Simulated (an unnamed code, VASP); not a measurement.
**ScCl3 (ScCl3 monolayer (from R-3)): VASP beside the unnamed code**

Aim: how closely do two programs agree when they are given the same cell, functional and k mesh? The structure shown is the start of the unnamed-code relaxation below; VASP solves that cell, so the two are compared at the walk's first step.

Program: the unnamed code. Level of theory: plane waves, with VASP 6.6.1 beside it; PBE. Results are calculated unless marked as measured.

### Step 1. The starting structure

The cell holds 8 atoms: 2 Sc and 6 Cl. Cell: a = 6.384 Å, b = 6.384 Å, c = 29.632 Å, α = 90.0°, β = 90.0°, γ = 120.0°. Vacuum lies along c. The height across the vacuum is the one that the program set for its solve, not the one typed.

### Step 2. The unnamed code: relaxation, PBE

The unnamed code runs on its default PAW (the set named soft_2) files.

The two programs are compared at the cell with which this relaxation starts, whose forces are those of its first step.

File input.yaml:

```yaml
crystal:
  lattice:
    - [6.384, 0.0, 0.0]
    - [-3.192, 5.528706, 0.0]
    - [0.0, 0.0, 26.91592]
  atoms:
    - { symbol: Sc, position: [0.0, 0.0, 0.500022] }
    - { symbol: Sc, position: [0.6666667, 0.3333333, 0.499978] }
    - { symbol: Cl, position: [3.33e-05, 0.3333667, 0.4458328] }
    - { symbol: Cl, position: [0.3333333, 0.9999667, 0.4458328] }
    - { symbol: Cl, position: [0.6666333, 0.6666667, 0.4458328] }
    - { symbol: Cl, position: [0.6666333, 0.9999667, 0.5541672] }
    - { symbol: Cl, position: [0.3333333, 0.3333667, 0.5541672] }
    - { symbol: Cl, position: [3.33e-05, 0.6666667, 0.5541672] }
  periodic: [true, true, false]
basis:
  ecutwfc: 420
  xc_grid: 2
hamiltonian:
  xc: pbe
kpoints:
  mp_grid: { grid: [6, 6, 1] }
scf:
  occupations: { method: fermi_dirac, width: 0.02 }
  max_iter: 100
relax:
  f_tol: 0.005
  max_steps: 60
  cell: {}
output:
  forces: true
checkpoint:
  write: "../cell.run"
  compress: false
  write_wavefunctions: false
  write_every: 100000
```

Launch:

```
> dft run input.yaml --threads 4 --pin off --max-ram 15073MiB --backend cpu --events-out ev --progress --plain --runs-dir out
```

Numbers of over 12 decimals in the logs are rounded to 6 here.

The log of the run:

```text
Warning: crystal.periodic: the lattice vector that does not repeat stood 0.000° off the slab's normal, 26.916 Å along it as the deck builds it. The run solves the slab on a vector along the normal, 29.632 Å long, with every atom where it was (on the deck's vector they left 24.00 Å outside them, and the widest stretch free of ions among them is 1.46 Å). A fractional position that the run reports is one of the run's ce [...]
[...]
SCF iter   4: F=—  HF=-10765.696993 eV  |F-HF|=—  |Δ(HF+E_count)|=   1.49e-4  Δρ=6.70e-5  dr2=3.52e-5  ethr=1.47e-6  ⟨swp⟩=3.0  Hψ=646  notcnv=0
SCF iter   5: F=—  HF=-10765.696703 eV  |F-HF|=—  |Δ(HF+E_count)|=   2.90e-4  Δρ=1.45e-5  dr2=1.97e-6  ethr=5.50e-8  ⟨swp⟩=2.5  Hψ=561  notcnv=0
SCF iter   6: F=-10765.696704 eV  HF=-10765.696704 eV  |F-HF|=4.34e-8  |Δ(HF+E_count)|=   1.00e-6  Δρ=3.99e-6  dr2=1.60e-7  ethr=1.25e-9  ⟨swp⟩=6.0  Hψ=1315  notcnv=0
SCF 3 converged in 6 iterations: F = -10765.696704 eV  dr2 = 1.60e-7
relax step   3: F+E_penalty+E_count = -10765.69670377 eV  Δ(F+E_penalty+E_count) = -5.512e-2 eV  max|allowed force component| = 4.845e-2 eV/Å  Δτ_max = 0.0580 Å  P = +0.147 N/m  Ω = 1061.871 Å³  energy of the carried Pulay correction = -1.428e-4 eV  fix = [c, alpha, beta]  reactions: c +0.000 N/m  (6 SCF iters, dr2 threshold 8.00e-7 eV, accepted)
[...]
relax step   4: F+E_penalty+E_count = -10765.70156151 eV  Δ(F+E_penalty+E_count) = -4.858e-3 eV  max|allowed force component| = 1.378e-2 eV/Å  Δτ_max = 0.0128 Å  P = +0.091 N/m  Ω = 1070.743 Å³  energy of the carried Pulay correction = -2.211e-4 eV  fix = [c, alpha, beta]  reactions: c +0.000 N/m  (6 SCF iters, dr2 threshold 1.47e-7 eV, accepted)
[...]
relax step   5: F+E_penalty+E_count = -10765.70307696 eV  Δ(F+E_penalty+E_count) = -1.515e-3 eV  max|allowed force component| = 3.919e-3 eV/Å  Δτ_max = 0.0147 Å  P = +0.007 N/m  Ω = 1079.616 Å³  energy of the carried Pulay correction = -2.987e-4 eV  fix = [c, alpha, beta]  reactions: c +0.000 N/m  (6 SCF iters, dr2 threshold 1.25e-8 eV, accepted)
[...]
relax step   6: F+E_penalty+E_count = -10765.70340376 eV  Δ(F+E_penalty+E_count) = -3.268e-4 eV  max|allowed force component| = 3.895e-3 eV/Å  Δτ_max = 0.0000 Å  P = +0.007 N/m  Ω = 1079.616 Å³  fix = [c, alpha, beta]  reactions: c +0.000 N/m  stress off target by 7.03e-3 N/m on what of the cell is left free  SCF on the basis re-selected at this cell (its energy is not comparable with the rows above)  (5 SCF iters)
basis re-selected at this cell: Δ(F+E_penalty+E_count) = -3.268e-4 eV, ΔP = +0.000 N/m vs the last step (what re-selecting the basis moved, of the pressure what is left beyond the Pulay correction that the steps carried, after the strain that the cell walked since its last selection, with what the two solves' SCF thresholds leave and, on support functions, any second-order correction that the steps lacked; it is no m [...]
SCF converged after 5 iterations
Free energy (F): -10765.703404 eV
Harris-Foulkes:  -10765.703404 eV  (|F-HF|=7.25e-9)
Internal energy: -10765.703404 eV  (E = F + TS)
E sigma→0 (E₀):  -10765.703404 eV
Fermi energy:    -6.259124 eV
--- Per-component energies (eV) ---
  E_band       = -1232.526957
  E_kinetic    = 1487.148397
  E_local      = -64433.020630  (includes V_loc(G=0)·N_el)
  E_nonlocal   = 328.278281
  E_hartree    = 31292.772795
  E_xc         = -852.967371
  E_vxc        = -992.277043  (∫ρ·V_xc dr)
  E_paw        = -5863.427455  (= ΣΔE_a)
  E_vpaw       = -208.202396  (= ΣTr[D̂ρ^β])
  E_aug_tail   = 0.000565  (compensation charges beyond the density's cutoff)
  E_ewald      = 27275.512014
  E_smearing   = -0.000000  (= −TS)
  E_closure    = -0.000000  (closes the sum)
  Σ components = -10765.703404   (vs F -10765.703404, Δ=0.00e0)
--- Forces (eV/Å), atoms counted from 1 ---
  atom   1  Sc    -0.00000000     0.00000000    -0.00058044
  atom   2  Sc     0.00000000    -0.00000000     0.00058044
  atom   3  Cl    -0.00034371    -0.00094582    -0.00389535
  atom   4  Cl    -0.00064725     0.00077057    -0.00389535
  atom   5  Cl     0.00099096     0.00017525    -0.00389535
  atom   6  Cl     0.00034371     0.00094582     0.00389535
  atom   7  Cl     0.00064725    -0.00077057     0.00389535
  atom   8  Cl    -0.00099096    -0.00017525     0.00389535
  max |Σ_I F_I| component: 2.39e-18 eV/Å
--- 2D stress c σ (N/m, compression-positive) ---
        0.007025      -0.000000      -0.000000
        0.000000       0.007025      -0.000000
       -0.000000      -0.000000       0.000000
  P = ½ c Tr σ = 0.0070 N/m
--- Relaxed structure (5 steps of the walk, 5 accepted, 1 SCFs on fresh bases) ---
  F+E_penalty+E_count = -10765.70340376 eV   max|allowed force component| = 3.895e-3 eV/Å   (the final SCF, on the basis selected at the relaxed cell)
  cell:  # Å, volume = 1079.6157 Å³
    - [6.486194, 6.876524654523333e-19, 0]
    - [-3.243097, 5.617209, 0]
    - [0, 0, 29.631840087296]
  atoms:
    - { symbol: Sc, position: [-6.478075905509307e-17, -8.0568277964213e-18, 0.454179] }
    - { symbol: Sc, position: [0.666667, 0.333333, 0.454166] }
    - { symbol: Cl, position: [-0.034707, 0.298622, 0.405995] }
    - { symbol: Cl, position: [0.333329, 1.034707, 0.405995] }
    - { symbol: Cl, position: [0.701378, 0.666671, 0.405995] }
    - { symbol: Cl, position: [0.701374, 1.034712, 0.502349] }
    - { symbol: Cl, position: [0.333338, 0.298626, 0.502349] }
    - { symbol: Cl, position: [-0.034712, 0.666662, 0.502349] }
```

Elapsed: 26 s, on 4 threads of Arm Neoverse V2, shared host; peak memory 1.6 GiB.

The column dr2 measures how far the density is from self-consistency, as an energy; F and HF (Harris–Foulkes) agree once it is small.

### Step 3. VASP: single point, PBE, start cell

The same cell, functional, mesh and smearing now go to VASP, with its own data sets.

Lines of VASP's logs that name or quote its potential files are left out.

File INCAR:

```
SYSTEM = ScCl3
PREC = Accurate
ENCUT = 400
EDIFF = 1E-06
NELM = 120
ISMEAR = -1
SIGMA = 0.02
LREAL = .FALSE.
ALGO = Normal
GGA = PE
NBANDS = 40
LASPH = .TRUE.
LORBIT = 11
LWAVE = .FALSE.
LCHARG = .FALSE.
ISIF = 2
LDIPOL = .TRUE.
IDIPOL = 3
DIPOL = 0.5 0.5 0.454
LVHAR = .TRUE.
GGA_COMPAT = .FALSE.
EFERMI = MIDGAP
NELMDL = -8
KPAR = 2
```

File POSCAR:

```
ScCl3
1.0
    6.3840000000      0.0000000000      0.0000000000
   -3.1920000000      5.5287060000      0.0000000000
    0.0000000000      0.0000000000     29.6318400000
Sc Cl
2 6
Direct
    1.0000000000      0.9999999999      0.4541922473
    0.6666666666      0.3333333333      0.4541522902
    0.0000332966      0.3333666299      0.4049697893
    0.3333333333      0.9999667033      0.4049697893
    0.6666333700      0.6666666666      0.4049697893
    0.6666333700      0.9999667033      0.5033747482
    0.3333333333      0.3333666299      0.5033747482
    0.0000332966      0.6666666666      0.5033747482
```

File KPOINTS:

```
Automatic mesh
0
Gamma
6 6 1
0 0 0
```

The projector-augmented-wave data sets are Sc_sv and Cl (PBE family, release 64).

Launch:

```
> mpirun -np 2 vasp_std
```

The log of the run:

```text
[banner, memory and clock lines left out]
running    2 mpi-ranks, on    1 nodes
 distrk:  each k-point on    1 cores,    2 groups
 distr:  one band on    1 cores,    1 groups

 POSCAR found type information on POSCAR ScCl
 POSCAR found :  2 types and       8 ions
 LDA part: xc-table for (Slater+PW92), standard interpolation
 POSCAR, INCAR and KPOINTS ok, starting setup
 FFT: planning ... GRIDC
 FFT: planning ... GRID_SOFT
 FFT: planning ... GRID
 WAVECAR not read
 entering main loop
       N       E                     dE             d eps       ncg     rms          rms(c)
DAV:   1     0.637627532197E+03    0.63763E+03   -0.21267E+04   840   0.925E+02
DAV:   2     0.961668405151E+02   -0.54146E+03   -0.52289E+03  1104   0.334E+02
DAV:   3    -0.399971870985E+02   -0.13616E+03   -0.13541E+03  1016   0.135E+02
DAV:   4    -0.453403757888E+02   -0.53432E+01   -0.53050E+01   856   0.305E+01
DAV:   5    -0.457066371167E+02   -0.36626E+00   -0.36601E+00  1032   0.109E+01
DAV:   6    -0.457122985577E+02   -0.56614E-02   -0.56592E-02   904   0.160E+00
DAV:   7    -0.457126930656E+02   -0.39451E-03   -0.39448E-03  1080   0.379E-01
DAV:   8    -0.457126972681E+02   -0.42025E-05   -0.42022E-05   880   0.424E-02    0.124E+01
DAV:   9    -0.403197916140E+02    0.53929E+01   -0.13797E+01  1040   0.269E+01    0.700E+00
DAV:  10    -0.401358576134E+02    0.18393E+00   -0.11486E+00  1064   0.684E+00    0.370E+00
DAV:  11    -0.401296034016E+02    0.62542E-02   -0.39267E-01   952   0.380E+00    0.915E-01
DAV:  12    -0.401120731169E+02    0.17530E-01   -0.20598E-01  1024   0.378E+00    0.892E-01
DAV:  13    -0.401092093079E+02    0.28638E-02   -0.64278E-03   968   0.672E-01    0.655E-01
DAV:  14    -0.401073134371E+02    0.18959E-02   -0.98856E-03  1032   0.798E-01    0.275E-01
[...]
DAV:  20    -0.401077342589E+02   -0.12634E-03   -0.10673E-05   880   0.149E-02    0.449E-03
DAV:  21    -0.401077933900E+02   -0.59131E-04   -0.32002E-06   704   0.105E-02    0.240E-03
DAV:  22    -0.401078173404E+02   -0.23950E-04   -0.57045E-07   520   0.626E-03    0.330E-03
DAV:  23    -0.401078313228E+02   -0.13982E-04   -0.34000E-07   512   0.468E-03    0.159E-03
DAV:  24    -0.401078462722E+02   -0.14949E-04   -0.45381E-07   520   0.534E-03    0.137E-03
DAV:  25    -0.401078538038E+02   -0.75315E-05   -0.37192E-07   512   0.428E-03    0.822E-04
DAV:  26    -0.401078580042E+02   -0.42005E-05   -0.28028E-07   512   0.347E-03    0.556E-04
DAV:  27    -0.401078587791E+02   -0.77482E-06   -0.13005E-07   512   0.335E-03
   1 F= -.40107859E+02 E0= -.40107859E+02  d E =0.000000E+00
```

OUTCAR, selected parts (step 3):

```text
ion  position               nearest neighbor table
   1  0.000  1.000  0.454-   8 2.58   7 2.58   6 2.58   5 2.58   3 2.58   4 2.58
   2  0.667  0.333  0.454-   5 2.58   4 2.58   3 2.58   8 2.58   6 2.58   7 2.58
   3  0.000  0.333  0.405-   2 2.58   1 2.58
   4  0.333  1.000  0.405-   2 2.58   1 2.58
   5  0.667  0.667  0.405-   2 2.58   1 2.58
   6  0.667  1.000  0.503-   1 2.58   2 2.58
   7  0.333  0.333  0.503-   1 2.58   2 2.58
   8  0.000  0.667  0.503-   1 2.58   2 2.58

  LATTYP: Found a hexagonal cell.
 ALAT       =     6.3840000000
 C/A-ratio  =     4.6415789474

 Subroutine GETGRP returns: Found  6 space group operations
 (whereof  3 operations were pure point group operations)

The static configuration has the point symmetry C_3 .
 The point group associated with its full space group is S_6 .

 Found      8 irreducible k-points:

   k-points           NKPTS =      8   k-points in BZ     NKDIM =      8   number of bands    NBANDS=     40

   dimension x,y,z NGX =    42 NGY =   42 NGZ =  196
   dimension x,y,z NGXF=    84 NGYF=   84 NGZF=  392

   ENCUT  =  400.0 eV  29.40 Ry    5.42 a.u.  10.41 10.41 48.32*2*pi/ulx,y,z

   NELECT =      64.0000    total number of electrons

 k-points in reciprocal lattice and weights: Automatic mesh
   0.00000000  0.00000000  0.00000000       0.028
   0.16666667  0.00000000  0.00000000       0.167
   0.33333333  0.00000000  0.00000000       0.167
   0.50000000  0.00000000  0.00000000       0.083
   0.16666667  0.16666667  0.00000000       0.167
   0.33333333  0.16666667  0.00000000       0.167
  -0.33333333  0.50000000  0.00000000       0.167
   0.33333333  0.33333333  0.00000000       0.056

 dipolmoment           0.000000      0.000000      0.000022 electrons x Angstroem

 average (electrostatic) potential at core
       1 -56.8534       2 -56.8534       3 -99.9157       4 -99.9157       5 -99.9157
       6 -99.9157       7 -99.9157       8 -99.9157

 E-fermi :  -4.8831

 k-point     1 :       0.0000    0.0000    0.0000
  band No.  band energies     occupation
    ...
     28      -6.9481      2.00000
     29      -6.6728      2.00000
     30      -6.6728      2.00000
     31      -6.5301      2.00000
     32      -6.5301      2.00000
     33      -2.9122      0.00000
     34      -2.9122      0.00000
     35      -2.7999      0.00000
     36      -2.7223      0.00000
     37      -2.5174      0.00000
    ...

 k-point     2 :       0.1667    0.0000    0.0000
  band No.  band energies     occupation
    ...
     28      -6.9272      2.00000
     29      -6.8051      2.00000
     30      -6.6993      2.00000
     31      -6.6778      2.00000
     32      -6.5669      2.00000
     33      -3.0025      0.00000
     34      -2.9235      0.00000
     35      -2.8636      0.00000
     36      -2.6109      0.00000
     37      -2.5226      0.00000
    ...

 k-point     3 :       0.3333    0.0000    0.0000
  band No.  band energies     occupation
    ...
     28      -7.2355      2.00000
     29      -7.0049      2.00000
     30      -6.7400      2.00000
     31      -6.7134      2.00000
     32      -6.6068      2.00000
     33      -3.1470      0.00000
     34      -2.9872      0.00000
     35      -2.9460      0.00000
     36      -2.5368      0.00000
     37      -2.4917      0.00000
    ...

  Total       -3.9349598     -3.9349596     -5.2653203      0.0000000     -0.0000000      0.0000000
  in kB       -6.0280368     -6.0280364     -8.0660401      0.0000000     -0.0000000      0.0000000
  external PRESSURE =      -6.7073711 kB  Pullay stress =       0.0000000 kB

  energy-cutoff  :      400.00
  volume of cell :     1045.86
      direct lattice vectors                 reciprocal lattice vectors
     6.384000000  0.000000000  0.000000000     0.156641604  0.090437075  0.000000000
    -3.192000000  5.528706000  0.000000000     0.000000000  0.180874150  0.000000000
     0.000000000  0.000000000 29.631840000     0.000000000  0.000000000  0.033747482

 POSITION                                       TOTAL-FORCE (eV/Angst)
 -----------------------------------------------------------------------------------
     -3.19200      5.52871     13.45855        -0.000000     -0.000000     -0.000919
      3.19200      1.84290     13.45737         0.000000     -0.000000      0.000919
     -1.06389      1.84309     12.00000        -0.331432     -0.574445      0.588100
     -1.06389      5.52852     12.00000        -0.331768      0.574251      0.588100
      2.12779      3.68580     12.00000         0.663199      0.000194      0.588100
      1.06389      5.52852     14.91592         0.331432      0.574445     -0.588100
      1.06389      1.84309     14.91592         0.331768     -0.574251     -0.588100
     -2.12779      3.68580     14.91592        -0.663199     -0.000194     -0.588100
 -----------------------------------------------------------------------------------
    total drift:                                0.000000      0.000003      0.000258

  FREE ENERGIE OF THE ION-ELECTRON SYSTEM (eV)
  ---------------------------------------------------
  free  energy   TOTEN  =       -40.1078587791 eV

  energy  without entropy=      -40.1078587791  energy(sigma->0) =      -40.10785878

 vacuum level on the upper side and lower side of the slab         1.541         1.541

 total charge
# of ion       s       p       d       tot
------------------------------------------
    1        2.169   6.143   0.837   9.149
    2        2.169   6.143   0.837   9.149
    3        1.601   3.519   0.000   5.120
    4        1.601   3.519   0.000   5.120
    5        1.601   3.519   0.000   5.120
    6        1.601   3.519   0.000   5.120
    7        1.601   3.519   0.000   5.120
    8        1.601   3.519   0.000   5.120
--------------------------------------------------
tot         13.944  33.397   1.675  49.017

[... 3 further parts left out ...]
```

### Step 4. Differences

Known differences besides the potentials themselves: the unnamed code cuts the interaction across the vacuum, VASP repeats the sheet with a dipole correction (LDIPOL); the cutoff is 420 eV in the unnamed code and 400 eV in VASP. Total energies have different zeros and are not compared.

Forces (eV/Å; atoms numbered as in POSCAR):

```tsv
atom	unnamed code x, y, z	VASP x, y, z
Sc1	0.000, 0.000, -0.001	0.000, 0.000, -0.001
Sc2	0.000, 0.000, 0.001	0.000, 0.000, 0.001
Cl3	-0.338, -0.585, 0.605	-0.331, -0.574, 0.588
Cl4	-0.338, 0.585, 0.605	-0.332, 0.574, 0.588
Cl5	0.676, 0.000, 0.605	0.663, 0.000, 0.588
Cl6	0.338, 0.585, -0.605	0.331, 0.574, -0.588
Cl7	0.338, -0.585, -0.605	0.332, -0.574, -0.588
Cl8	-0.676, 0.000, -0.605	-0.663, 0.000, -0.588
```

The forces differ by 11 meV/Å r.m.s., which is 2.4 % of the r.m.s. force of 0.443 eV/Å (both taken over all components). Where the cell holds vacuum, a pressure given here is an average over it and none of the material.

### Step 5. What came out

```
r.m.s. force difference (single point, PBE, start cell) : 2.4 % of the r.m.s. force
```

In words: The r.m.s. force difference is 2.4 % of the r.m.s. force (single point, PBE, start cell), within the 3 % picked in this series as the mark of a large difference. Such differences can come from data sets, numerical settings and the points named under the comparisons, not from the functional's error against experiment.

[Lines on the potential files, build, host, timing and source positions are cut from VASP's logs without a mark.]

[Logs are printed without paths, hosts, clocks, repeated set-up lines and the standing remarks that a program may print on its own settings, such as how far it seeks lower states.]

[Hosts, paths, dates, database ids (printed as entryN), source tags and the programs' standing remarks are cut or masked in the printed files.]

[VASP runs that did not converge can be left out without a line of their own.]
